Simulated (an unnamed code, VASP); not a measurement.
**Cross-check of KClO2 between VASP and the unnamed code**

One calculation is typed for both programs; each brings its own data sets and cutoff. How far apart do they land?

Main program and level: unnamed code; plane waves, with VASP 6.6.1 beside it; single point at r2SCAN.

## 1. Set-up

It takes space group Cmcm (No. 63, orthorhombic). The conventional cell has a = 6.176 Å, b = 6.322 Å, c = 7.385 Å, α = 90.00°, β = 90.00°, γ = 90.00°. Nearest to K lie 8 O at 2.82 to 3.03 Å. Nearest to Cl lie 2 O at 1.57 Å. Nearest to O lie 2 Cl at 1.57 to 2.88 Å and 4 K at 2.82 to 3.03 Å. Farther neighbours and most contacts between anions are not listed.

## 2. VASP: single point, r2SCAN

A single point gives forces, pressure and levels at one fixed geometry, so differences don't come from the geometry; what else differs is listed under the comparison.

Lines of VASP's logs that name or quote its potential files are left out.

Input file INCAR:

```
SYSTEM = KClO2
PREC = Normal
ENCUT = 400
EDIFF = 1E-05
NELM = 120
ISMEAR = 0
SIGMA = 0.05
LREAL = Auto
ALGO = Normal
METAGGA = R2SCAN
LASPH = .TRUE.
LORBIT = 11
LWAVE = .FALSE.
LCHARG = .FALSE.
KPAR = 4
```

Input file POSCAR:

```
KClO2
1.0
    0.0000000000      6.3217555722      7.3851751824
    0.0000000000     -6.3217555722      7.3851751824
    6.1757767226      0.0000000000     -7.3851751824
K Cl O
8 8 16
Direct
    0.2500000000      0.2500000000      0.0000000000
    0.7500000000      0.7500000000      0.0000000000
    0.7500000000      0.2500000000      0.5000000000
    0.2500000000      0.7500000000      0.5000000000
    0.0000000000      0.0000000000      0.0000000000
    0.5000000000      0.5000000000      0.0000000000
    0.5000000000      0.0000000000      0.5000000000
    0.0000000000      0.5000000000      0.5000000000
    0.6402144631      0.6097855369      0.5000000000
    0.1402144632      0.1097855369      0.5000000000
    0.1402144632      0.6097855368      0.0000000000
    0.6402144632      0.1097855368      0.0000000000
    0.3597855368      0.3902144631      0.5000000000
    0.8597855369      0.8902144631      0.5000000000
    0.8597855368      0.3902144631      0.0000000000
    0.3597855369      0.8902144632      0.0000000000
    0.3895989155      0.5664946253      0.7060935408
    0.8895989155      0.0664946253      0.7060935408
    0.8895989155      0.5664946253      0.2060935408
    0.3895989155      0.0664946253      0.2060935408
    0.6104010845      0.4335053747      0.2939064592
    0.1104010845      0.9335053747      0.2939064592
    0.1104010845      0.4335053747      0.7939064592
    0.6104010845      0.9335053747      0.7939064592
    0.8164946253      0.6395989155      0.7060935408
    0.3164946253      0.1395989155      0.7060935408
    0.3164946253      0.6395989155      0.2060935408
    0.8164946253      0.1395989155      0.2060935408
    0.1835053747      0.3604010845      0.2939064592
    0.6835053747      0.8604010845      0.2939064592
    0.6835053747      0.3604010845      0.7939064592
    0.1835053747      0.8604010845      0.7939064592
```

Input file KPOINTS:

```
Automatic mesh
0
Gamma
2 2 2
0 0 0
```

Potentials, in the order of the species: K_pv, Cl and O (PBE family, release 64).

Launch:

```bash
$ mpirun -np 4 vasp_std
```

Numbers of over 12 decimals in the logs are rounded to 6 here.

Output:

```text
[banner, memory and clock lines left out]
running    4 mpi-ranks, on    1 nodes
[...]
|                                                                             |
|               ----> ADVICE to this user running VASP <----                  |
|                                                                             |
|     You enforced a specific xc type in the INCAR file but a different       |
|     [... a line on the potential file left out ...]
|     I HOPE YOU KNOW WHAT YOU ARE DOING!                                     |
|                                                                             |

 LDA part: xc-table for (None), standard interpolation
 POSCAR, INCAR and KPOINTS ok, starting setup
[...]
entering main loop
       N       E                     dE             d eps       ncg     rms          rms(c)
DAV:   1     0.176898778197E+04    0.17690E+04   -0.84822E+04  1272   0.131E+03
DAV:   2    -0.703165402583E+02   -0.18393E+04   -0.17685E+04  1548   0.371E+02
DAV:   3    -0.293511987816E+03   -0.22320E+03   -0.22153E+03  1472   0.136E+02
DAV:   4    -0.299049084611E+03   -0.55371E+01   -0.54551E+01  1408   0.216E+01
[...]
DAV:  14    -0.216881597327E+03    0.25760E-04   -0.26575E-05   976   0.179E-02    0.473E-03
DAV:  15    -0.216881611423E+03   -0.14096E-04   -0.29019E-06   704   0.552E-03    0.317E-03
DAV:  16    -0.216881608369E+03    0.30533E-05   -0.61593E-07   684   0.272E-03
   1 F= -.21688161E+03 E0= -.21688161E+03  d E =-.107932E-11
```

OUTCAR, selected parts (step 2):

```text
  Total       -7.9624295     -8.6579373    -10.3107653      0.0000000     -0.0000000      0.0000000
  in kB      -22.1225966    -24.0549763    -28.6471486      0.0000000     -0.0000000      0.0000000
  external PRESSURE =     -24.9415738 kB  Pullay stress =       0.0000000 kB

 POSITION                                       TOTAL-FORCE (eV/Angst)
 -----------------------------------------------------------------------------------
      0.00000      0.00000      3.69259        -0.000000      0.000000     -0.000000
      0.00000      0.00000     11.07776        -0.000000      0.000000     -0.000000
      3.08789      3.16088      3.69259        -0.000000      0.000000     -0.000000
      3.08789     -3.16088      3.69259        -0.000000      0.000000     -0.000000
      0.00000      0.00000      0.00000         0.000000      0.000000     -0.000000
      0.00000      0.00000      7.38518         0.000000      0.000000     -0.000000
      3.08789      3.16088      0.00000         0.000000      0.000000     -0.000000
      3.08789     -3.16088      0.00000         0.000000      0.000000     -0.000000
      3.08789      0.19236      5.53888         0.000000      0.020896     -0.000000
      3.08789      0.19236     -1.84629        -0.000000      0.020896     -0.000000
      0.00000     -2.96851      5.53888        -0.000000      0.020896      0.000000
      0.00000      3.35324      5.53888         0.000000      0.020896      0.000000
      3.08789     -0.19236      1.84629         0.000000     -0.020896     -0.000000
      3.08789     -0.19236      9.23147        -0.000000     -0.020896     -0.000000
[...]
-----------------------------------------------------------------------------------
    total drift:                               -0.000000     -0.000001      0.000000

  FREE ENERGIE OF THE ION-ELECTRON SYSTEM (eV)
  ---------------------------------------------------
  free  energy   TOTEN  =      -216.8816083694 eV

  energy  without entropy=     -216.8816083694  energy(sigma->0) =     -216.88160837

[... 3 further parts left out ...]
[key lines of the parts left out:]
E-fermi :   0.4964
```

The gap is read on the k-mesh alone, so it is an upper bound where the band edges lie off the mesh. The PAW data sets were made with PBE, which is usual practice but a small mismatch for other functionals.

## 3. The unnamed code: single point, r2SCAN

The unnamed code runs on its default PAW (the set named soft_2) files.

The same cell, functional, mesh and smearing now go to the unnamed code, which takes its cutoff from its data sets.

Input file input.yaml:

```yaml
crystal:
  lattice:
    - [0.0, 6.3217555722, 7.3851751824]
    - [0.0, -6.3217555722, 7.3851751824]
    - [6.1757767226, 0.0, -7.3851751824]
  atoms:
    - { symbol: K, position: [0.25, 0.25, 0.0] }
    - { symbol: K, position: [0.75, 0.75, 0.0] }
    - { symbol: K, position: [0.75, 0.25, 0.5] }
    - { symbol: K, position: [0.25, 0.75, 0.5] }
    - { symbol: K, position: [0.0, 0.0, 0.0] }
    - { symbol: K, position: [0.5, 0.5, 0.0] }
    - { symbol: K, position: [0.5, 0.0, 0.5] }
    - { symbol: K, position: [0.0, 0.5, 0.5] }
    - { symbol: Cl, position: [0.6402144631, 0.6097855369, 0.5] }
    - { symbol: Cl, position: [0.1402144632, 0.1097855369, 0.5] }
    - { symbol: Cl, position: [0.1402144632, 0.6097855368, 0.0] }
    - { symbol: Cl, position: [0.6402144632, 0.1097855368, 0.0] }
    - { symbol: Cl, position: [0.3597855368, 0.3902144631, 0.5] }
    - { symbol: Cl, position: [0.8597855369, 0.8902144631, 0.5] }
    - { symbol: Cl, position: [0.8597855368, 0.3902144631, 0.0] }
    - { symbol: Cl, position: [0.3597855369, 0.8902144632, 0.0] }
    - { symbol: O, position: [0.3895989155, 0.5664946253, 0.7060935408] }
    - { symbol: O, position: [0.8895989155, 0.0664946253, 0.7060935408] }
    - { symbol: O, position: [0.8895989155, 0.5664946253, 0.2060935408] }
    - { symbol: O, position: [0.3895989155, 0.0664946253, 0.2060935408] }
    - { symbol: O, position: [0.6104010845, 0.4335053747, 0.2939064592] }
    - { symbol: O, position: [0.1104010845, 0.9335053747, 0.2939064592] }
    - { symbol: O, position: [0.1104010845, 0.4335053747, 0.7939064592] }
    - { symbol: O, position: [0.6104010845, 0.9335053747, 0.7939064592] }
    - { symbol: O, position: [0.8164946253, 0.6395989155, 0.7060935408] }
    - { symbol: O, position: [0.3164946253, 0.1395989155, 0.7060935408] }
    - { symbol: O, position: [0.3164946253, 0.6395989155, 0.2060935408] }
    - { symbol: O, position: [0.8164946253, 0.1395989155, 0.2060935408] }
    - { symbol: O, position: [0.1835053747, 0.3604010845, 0.2939064592] }
    - { symbol: O, position: [0.6835053747, 0.8604010845, 0.2939064592] }
    - { symbol: O, position: [0.6835053747, 0.3604010845, 0.7939064592] }
    - { symbol: O, position: [0.1835053747, 0.8604010845, 0.7939064592] }
hamiltonian:
  xc: r2scan
  pseudopotentials: { kind: paw }
kpoints:
  mp_grid: { grid: [2, 2, 2] }
scf:
  occupations: { method: gaussian, width: 0.05 }
  n_extra_bands: 12
output:
  forces: true
  stress: true
  eigenvalues: true
```

Launch:

```bash
$ dft run input.yaml --threads 8 --pin off --max-ram 18432MiB --backend cpu --events-out ev --progress --plain --runs-dir out
```

Output:

```text
scf.n_extra_bands = 12 over 112 filled bands (N_el = 224.0): the run solves 124 bands
Engine: dft, aarch64-unknown-linux-gnu
Pseudopotentials: kind: paw
Pseudopotential: K, paw, valence charge 9, recommended cutoff 500 eV (meta_gga), K.paw
Pseudopotential: Cl, paw, valence charge 7, recommended cutoff 500 eV (meta_gga), Cl.paw
Pseudopotential: O, paw, valence charge 6, recommended cutoff 500 eV (meta_gga), O.paw
Functional definition: r2SCAN
  parameter k0 = 0.174
  parameter k1 = 0.065
  parameter a1 = 4.9479
  exchange = r2scan_x(k0 = k0, k1 = k1, a1 = a1)
  correlation = r2scan_c
Crystal: 32 atoms, lattice volume = 576.660 Å³
Basis set: ecut = 500 eV, 14683 PW (Γ), exchange–correlation on 288×288×288 points (64 copies of the dense FFT grid, shifted against one another)
Bands: 124, of which v1, the nominal top of the filled ones, is band 112 counted from 1 (111 counted from 0)
Symmetry: 32 space group operations
Space group: Cmcm (ITA 63), of the structure as read, at distance tolerance 8.3e-5 Å
k-points: 5 of 8
Non-local potential: K, projectors of the file, l = 0: 3, l = 1: 2, l = 2: 2
Non-local potential: Cl, projectors of the file, l = 0: 2, l = 1: 2, l = 2: 2
Non-local potential: O, projectors of the file, l = 0: 2, l = 1: 2, l = 2: 1
PAW form: soft (Blöchl's): semilocal exchange-correlation on the pseudo side does not see the compensation charge
PAW frozen core: K, regenerated for the run's functional (the file was generated under x = pbe(κ = 0.804, μ = 0.219515), c = pbe(β = 0.066725))
PAW frozen core: Cl, regenerated for the run's functional (the file was generated under x = pbe(κ = 0.804, μ = 0.219515), c = pbe(β = 0.066725))
PAW frozen core: O, regenerated for the run's functional (the file was generated under x = pbe(κ = 0.804, μ = 0.219515), c = pbe(β = 0.066725))
PAW one-centre angular grid: K, 302 points (default); XC on 160 Gauss nodes
PAW one-centre angular grid: Cl, 302 points (default); XC on 160 Gauss nodes
PAW one-centre angular grid: O, 302 points (default); XC on 160 Gauss nodes
Initial density: superposition of atomic densities (neutral atoms: chi_scale 0, normalization atom), corrected by the library's trained network
Initial wavefunctions: pseudopotential atomic-orbital guess
Functional: x = r2scan, c = r2scan; τ floored in thin density (d = 2e-4 eV/Å³)
SCF iter   1: F=—  HF=-30088.031920 eV  |F-HF|=—  |Δ(HF+E_count)|=         —  Δρ=6.86e-3  dr2=1.94e-1  dr2_τ=1.63e0  ethr=1.77e-3  ⟨swp⟩=6.0  Hψ=2668  notcnv=0
preconditioner: auto → Resta (q_TF=auto, 2.330 Å⁻¹)  ε∞=3.9  [insulator: Δε(μ)=2.654 eV  Ē_g=12.550 eV  σ=0.050 eV  W_gap=1.00  n_scr=128 (ndim 8)  ℏωp=21.4 eV  f_vac=0.079  D(μ)=0.00/eV (n_scr^D=0)  ε∞_Penn≈3.9]
SCF iter   2: F=—  HF=-30088.386218 eV  |F-HF|=—  |Δ(HF+E_count)|=   3.54e-1  Δρ=3.62e-3  dr2=2.83e-2  dr2_τ=5.03e-3  ethr=8.67e-5  ⟨swp⟩=2.2  Hψ=1306  notcnv=0  defer=25
SCF iter   3: F=—  HF=-30088.387204 eV  |F-HF|=—  |Δ(HF+E_count)|=   9.86e-4  Δρ=9.50e-4  dr2=3.09e-3  dr2_τ=5.02e-4  ethr=1.26e-5  ⟨swp⟩=3.0  Hψ=1271  notcnv=0  defer=25
SCF iter   4: F=—  HF=-30088.387140 eV  |F-HF|=—  |Δ(HF+E_count)|=   6.38e-5  Δρ=2.66e-4  dr2=3.28e-4  dr2_τ=3.64e-5  ethr=1.38e-6  ⟨swp⟩=2.0  Hψ=1059  notcnv=0  defer=25
SCF iter   5: F=—  HF=-30088.387136 eV  |F-HF|=—  |Δ(HF+E_count)|=   3.41e-6  Δρ=6.46e-5  dr2=3.24e-5  dr2_τ=3.65e-6  ethr=1.47e-7  ⟨swp⟩=2.0  Hψ=1115  notcnv=0  defer=25
SCF iter   6: F=—  HF=-30088.387032 eV  |F-HF|=—  |Δ(HF+E_count)|=   1.05e-4  Δρ=1.89e-5  dr2=2.07e-6  dr2_τ=1.82e-7  ethr=1.45e-8  ⟨swp⟩=2.4  Hψ=990  notcnv=0  defer=25
SCF iter   7: F=-30088.387033 eV  HF=-30088.387033 eV  |F-HF|=3.80e-8  |Δ(HF+E_count)|=   1.34e-6  Δρ=3.43e-6  dr2=7.86e-8  dr2_τ=4.73e-9  ethr=4.46e-11  ⟨swp⟩=8.2  Hψ=3187  notcnv=0
SCF 1 converged in 7 iterations: F = -30088.387033 eV  dr2 = 7.86e-8
  greatest PAW one-centre occupation: 0.989 electrons in one spin orbital (limit 2), on the K atom at site 7 (counted from 0), in its partial waves of l = 0
SCF converged after 7 iterations
Free energy (F): -30088.387033 eV
Harris-Foulkes:  -30088.387033 eV  (|F-HF|=3.80e-8)
Internal energy: -30088.387033 eV  (E = F + TS)
E sigma→0 (E₀):  -30088.387033 eV
Fermi energy:    5.687685 eV
--- Per-component energies (eV) ---
  E_band       = -1600.724888
  E_kinetic    = 6144.574938
  E_local      = -13254.362530  (includes V_loc(G=0)·N_el)
  E_nonlocal   = 1091.888854
  E_hartree    = 4581.290537
  E_xc         = -3069.941477
  E_vxc        = -4260.091226  (∫ρ·V_xc dr)
  E_paw        = -14187.977438  (= ΣΔE_a)
  E_vpaw       = -748.477804  (= ΣTr[D̂ρ^β])
  E_aug_tail   = 0.015994  (compensation charges beyond the density's cutoff)
  E_vtau       = 263.128796  (kinetic-family band-sum trace: ∫τ·v_τ [+ j·A + Jᵃ·Aᵃ] dr)
  E_ewald      = -11390.704121
  E_core_change = -3.171790  (= ΣΔE_core)
  E_smearing   = -0.000000  (= −TS)
  E_closure    = 0.000000  (closes the sum)
  Σ components = -30088.387033   (vs F -30088.387033, Δ=0.00e0)
--- Forces (eV/Å), atoms counted from 1 ---
  atom   1  K     -0.00000000    -0.00000000     0.00000000
  atom   2  K     -0.00000000    -0.00000000    -0.00000000
  atom   3  K     -0.00000000    -0.00000000    -0.00000000
  atom   4  K     -0.00000000     0.00000000     0.00000000
  atom   5  K     -0.00000000    -0.00000000    -0.00000000
  atom   6  K     -0.00000000     0.00000000     0.00000000
  atom   7  K     -0.00000000     0.00000000     0.00000000
  atom   8  K     -0.00000000    -0.00000000    -0.00000000
  atom   9  Cl    -0.00000000     0.01012521    -0.00000000
  atom  10  Cl    -0.00000000     0.01012521    -0.00000000
  atom  11  Cl    -0.00000000     0.01012521    -0.00000000
  atom  12  Cl    -0.00000000     0.01012521    -0.00000000
  atom  13  Cl     0.00000000    -0.01012521     0.00000000
  atom  14  Cl     0.00000000    -0.01012521     0.00000000
  atom  15  Cl     0.00000000    -0.01012521     0.00000000
  atom  16  Cl     0.00000000    -0.01012521     0.00000000
  atom  17  O      0.02033900     0.01062630    -0.00000000
  atom  18  O      0.02033900     0.01062630    -0.00000000
  atom  19  O      0.02033900     0.01062630    -0.00000000
  atom  20  O      0.02033900     0.01062630    -0.00000000
  atom  21  O     -0.02033900    -0.01062630     0.00000000
  atom  22  O     -0.02033900    -0.01062630     0.00000000
  atom  23  O     -0.02033900    -0.01062630     0.00000000
  atom  24  O     -0.02033900    -0.01062630     0.00000000
  atom  25  O      0.02033900    -0.01062630     0.00000000
  atom  26  O      0.02033900    -0.01062630     0.00000000
  atom  27  O      0.02033900    -0.01062630     0.00000000
  atom  28  O      0.02033900    -0.01062630     0.00000000
  atom  29  O     -0.02033900     0.01062630    -0.00000000
  atom  30  O     -0.02033900     0.01062630    -0.00000000
  atom  31  O     -0.02033900     0.01062630    -0.00000000
  atom  32  O     -0.02033900     0.01062630    -0.00000000
  max |Σ_I F_I| component: 1.91e-17 eV/Å
--- Stress (GPa, compression-positive) ---
       -0.229193      -0.000000       0.000000
       -0.000000      -0.100388      -0.000000
        0.000000      -0.000000      -0.345156
  P = ⅓ Tr σ = -0.2249 GPa (-2.249 kbar)
--- Band table (eV; the first three rows and the last of 5) ---
  k-point 0: bands = [... 108 lower, 3.7816, 3.7816, 3.8775, 4.3620, 7.0134, 7.1757, 7.2175, 7.2323, ... 8 higher]
  k-point 1: bands = [... 108 lower, 3.7598, 3.7598, 3.9118, 3.9118, 8.0635, 8.0635, 8.1285, 8.1285, ... 8 higher]
  k-point 2: bands = [... 108 lower, 3.8357, 3.8357, 4.0703, 4.0703, 7.2437, 7.2437, 7.4271, 7.4271, ... 8 higher]
  k-point 4: bands = [... 108 lower, 3.8911, 3.8911, 4.1075, 4.1075, 7.1250, 7.1250, 7.2202, 7.2202, ... 8 higher]
```

It took 14 s on 8 threads of Arm Neoverse N1, shared host; peak memory 3.5 GiB.

The run ends at a pressure of -0.22 GPa, with forces up to 0.023 eV/Å.

## 4. Comparison

Known differences besides the PAW data sets themselves: VASP keeps PBE cores, the unnamed code makes them for the functional; the data sets hold 224 valence electrons in the unnamed code (default PAW (the set named soft_2) files) and 208 in VASP; the cutoff is 500 eV in the unnamed code and 400 eV in VASP (PREC = Normal, projectors in real space). Total energies have different zeros and are not compared.

The two programs side by side:

| quantity | unnamed code | VASP | difference |
| --- | --- | --- | --- |
| pressure (GPa) | -0.22 | -2.49 | +2.27 |
| gap on the k mesh (eV) | 2.651 | 2.676 | -0.024 |

At this near-relaxed geometry the largest component of a force difference is 30 meV/Å.

## 5. Further runs

The difference is large enough to ask for its cause, so further runs change the set-up of one program at a time, as the table lists.

| run | r.m.s. force difference (meV/Å) |
| --- | --- |
| as above | 13 |
| cores kept as stored, as VASP does | 12 |
| unnamed code's larger PAW set (cutoff 900 eV) | 20 |

Wall times of the further runs, in the table's order: the unnamed code 14 s and the unnamed code 64 s, on 8 threads of Arm Neoverse N1, shared host.

## 6. Summary of results

- r.m.s. force difference (single point, r2SCAN): 13 meV/Å
- difference in pressure (single point, r2SCAN): 2.3 GPa

What this shows: The difference in pressure is 2.3 GPa (single point, r2SCAN), beyond the 1 GPa picked in this series as the mark of a large difference. Also far apart in the single point, r2SCAN pair: the difference in pressure, 2.3 GPa. For single point, r2SCAN: no further run halves the r.m.s. force difference; only the unnamed code's side was varied. 1 further run on this material is not shown. How closely two codes agree says nothing of how well the functional describes the real material.

[Lines on the potential files, build, host, timing and source positions are cut from VASP's logs without a mark.]

[Logs are printed without paths, hosts, clocks, repeated set-up lines and the standing remarks that a program may print on its own settings, such as how far it seeks lower states.]

[Hosts, paths, dates, database ids (printed as entryN), source tags and the programs' standing remarks are cut or masked in the printed files.]
